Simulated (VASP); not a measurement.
# Settings for Ge: self-consistent run

Ge, sheet, 2 atoms in the cell. AM05; PAW potentials Ge_d (PBE set). VASP 6.6.1.

Wanted: energy within 1 meV/atom.

What the run is for: comparing ways to reach the ground state; Accuracy asked: standard.

POSCAR:
```
Ge
1.0
    4.0504045371      0.0000000000      0.0000000000
    2.0252022685      3.5077532247      0.0000000000
    0.0000000000      0.0000000000     16.6882282468
Ge
2
Direct
    0.0000000000      0.0000000000      0.5206201712
    0.6666666667      0.6666666667      0.4793798288
```

## Way to the ground state (with a PBE run first, the time holds both)

| Way to the ground state (with a PBE run first, the time holds both) | Energy less reference (meV/atom) | Time (s) |
|---|---|---|
| plain run (ALGO Normal) | no result | 226 |
| PBE orbitals, then all bands at once (ALGO All, ISEARCH 1) | 0.0 | 316 |
| PBE orbitals, then ALGO Normal | crashed | 119 |
| ALGO Fast | no result | 255 |
| all bands at once from scratch | 0.0 | 462 |
| PBE orbitals, then damped steps (TIME 0.2) | no result | 181 |
| PBE orbitals, then damped steps (TIME 0.5) | 0.0 | 81 |
| linear mixing | no result | 222 |
| slow linear mixing | crashed | 437 |
| more empty bands | crashed | 178 |

VASP's message at the runs that stop: EDDAV: Call to ZHEGV failed. Returncode = 15 2 16.

VASP's message at the runs that stop: EDDAV: Call to ZHEGV failed. Returncode = 14 2 16.

## Question

For each series: keep the first row unless others stay within half of the tolerance and take at least 30 % less time, and then take the fastest.

## Answer

- Way to the ground state (with a PBE run first, the time holds both): PBE orbitals, then damped steps (TIME 0.5)

## The input

INCAR.step1:
```
SYSTEM = Ge
LDIPOL = .TRUE. ; IDIPOL = 3
DIPOL = 0.5 0.5 0.500 ; ISMEAR = 0
SIGMA = 0.03 ; LWAVE = .TRUE.
LCHARG = .TRUE. ; ISIF = 0
NELM = 100 ; ALGO = Normal
PREC = Accurate ; LASPH = .TRUE.
LREAL = .FALSE. ; EDIFF = 1E-5
GGA_COMPAT = .FALSE. ; ENCUT = 410
EFERMI = MIDGAP ; NELMDL = -8
GGA = PE
```

INCAR.step2, as INCAR.step1 but for:
```
- LWAVE = .TRUE.
- LCHARG = .TRUE.
- ALGO = Normal
- EDIFF = 1E-5
- GGA = PE
+ GGA = AM
+ LWAVE = .FALSE.
+ LCHARG = .FALSE.
+ ALGO = Damped
+ EDIFF = 1E-6
+ ISTART = 1
+ TIME = 0.5
```

KPOINTS:
```
k-points
0
Gamma
  5 5 1
```

Commands (each step's output is kept before the next begins):
```
cat potpaw_PBE.64/Ge_d/POTCAR > POTCAR
cp INCAR.step1 INCAR
mpirun -np 1 vasp_std > vasp.out
cp INCAR.step2 INCAR
mpirun -np 1 vasp_std > vasp.out
```

The chosen input took VASP 6.6.1 81 s on 1 core (Intel Xeon Platinum 8259CL @ 2.50GHz (Skylake/Cascade Lake)), a shared host.
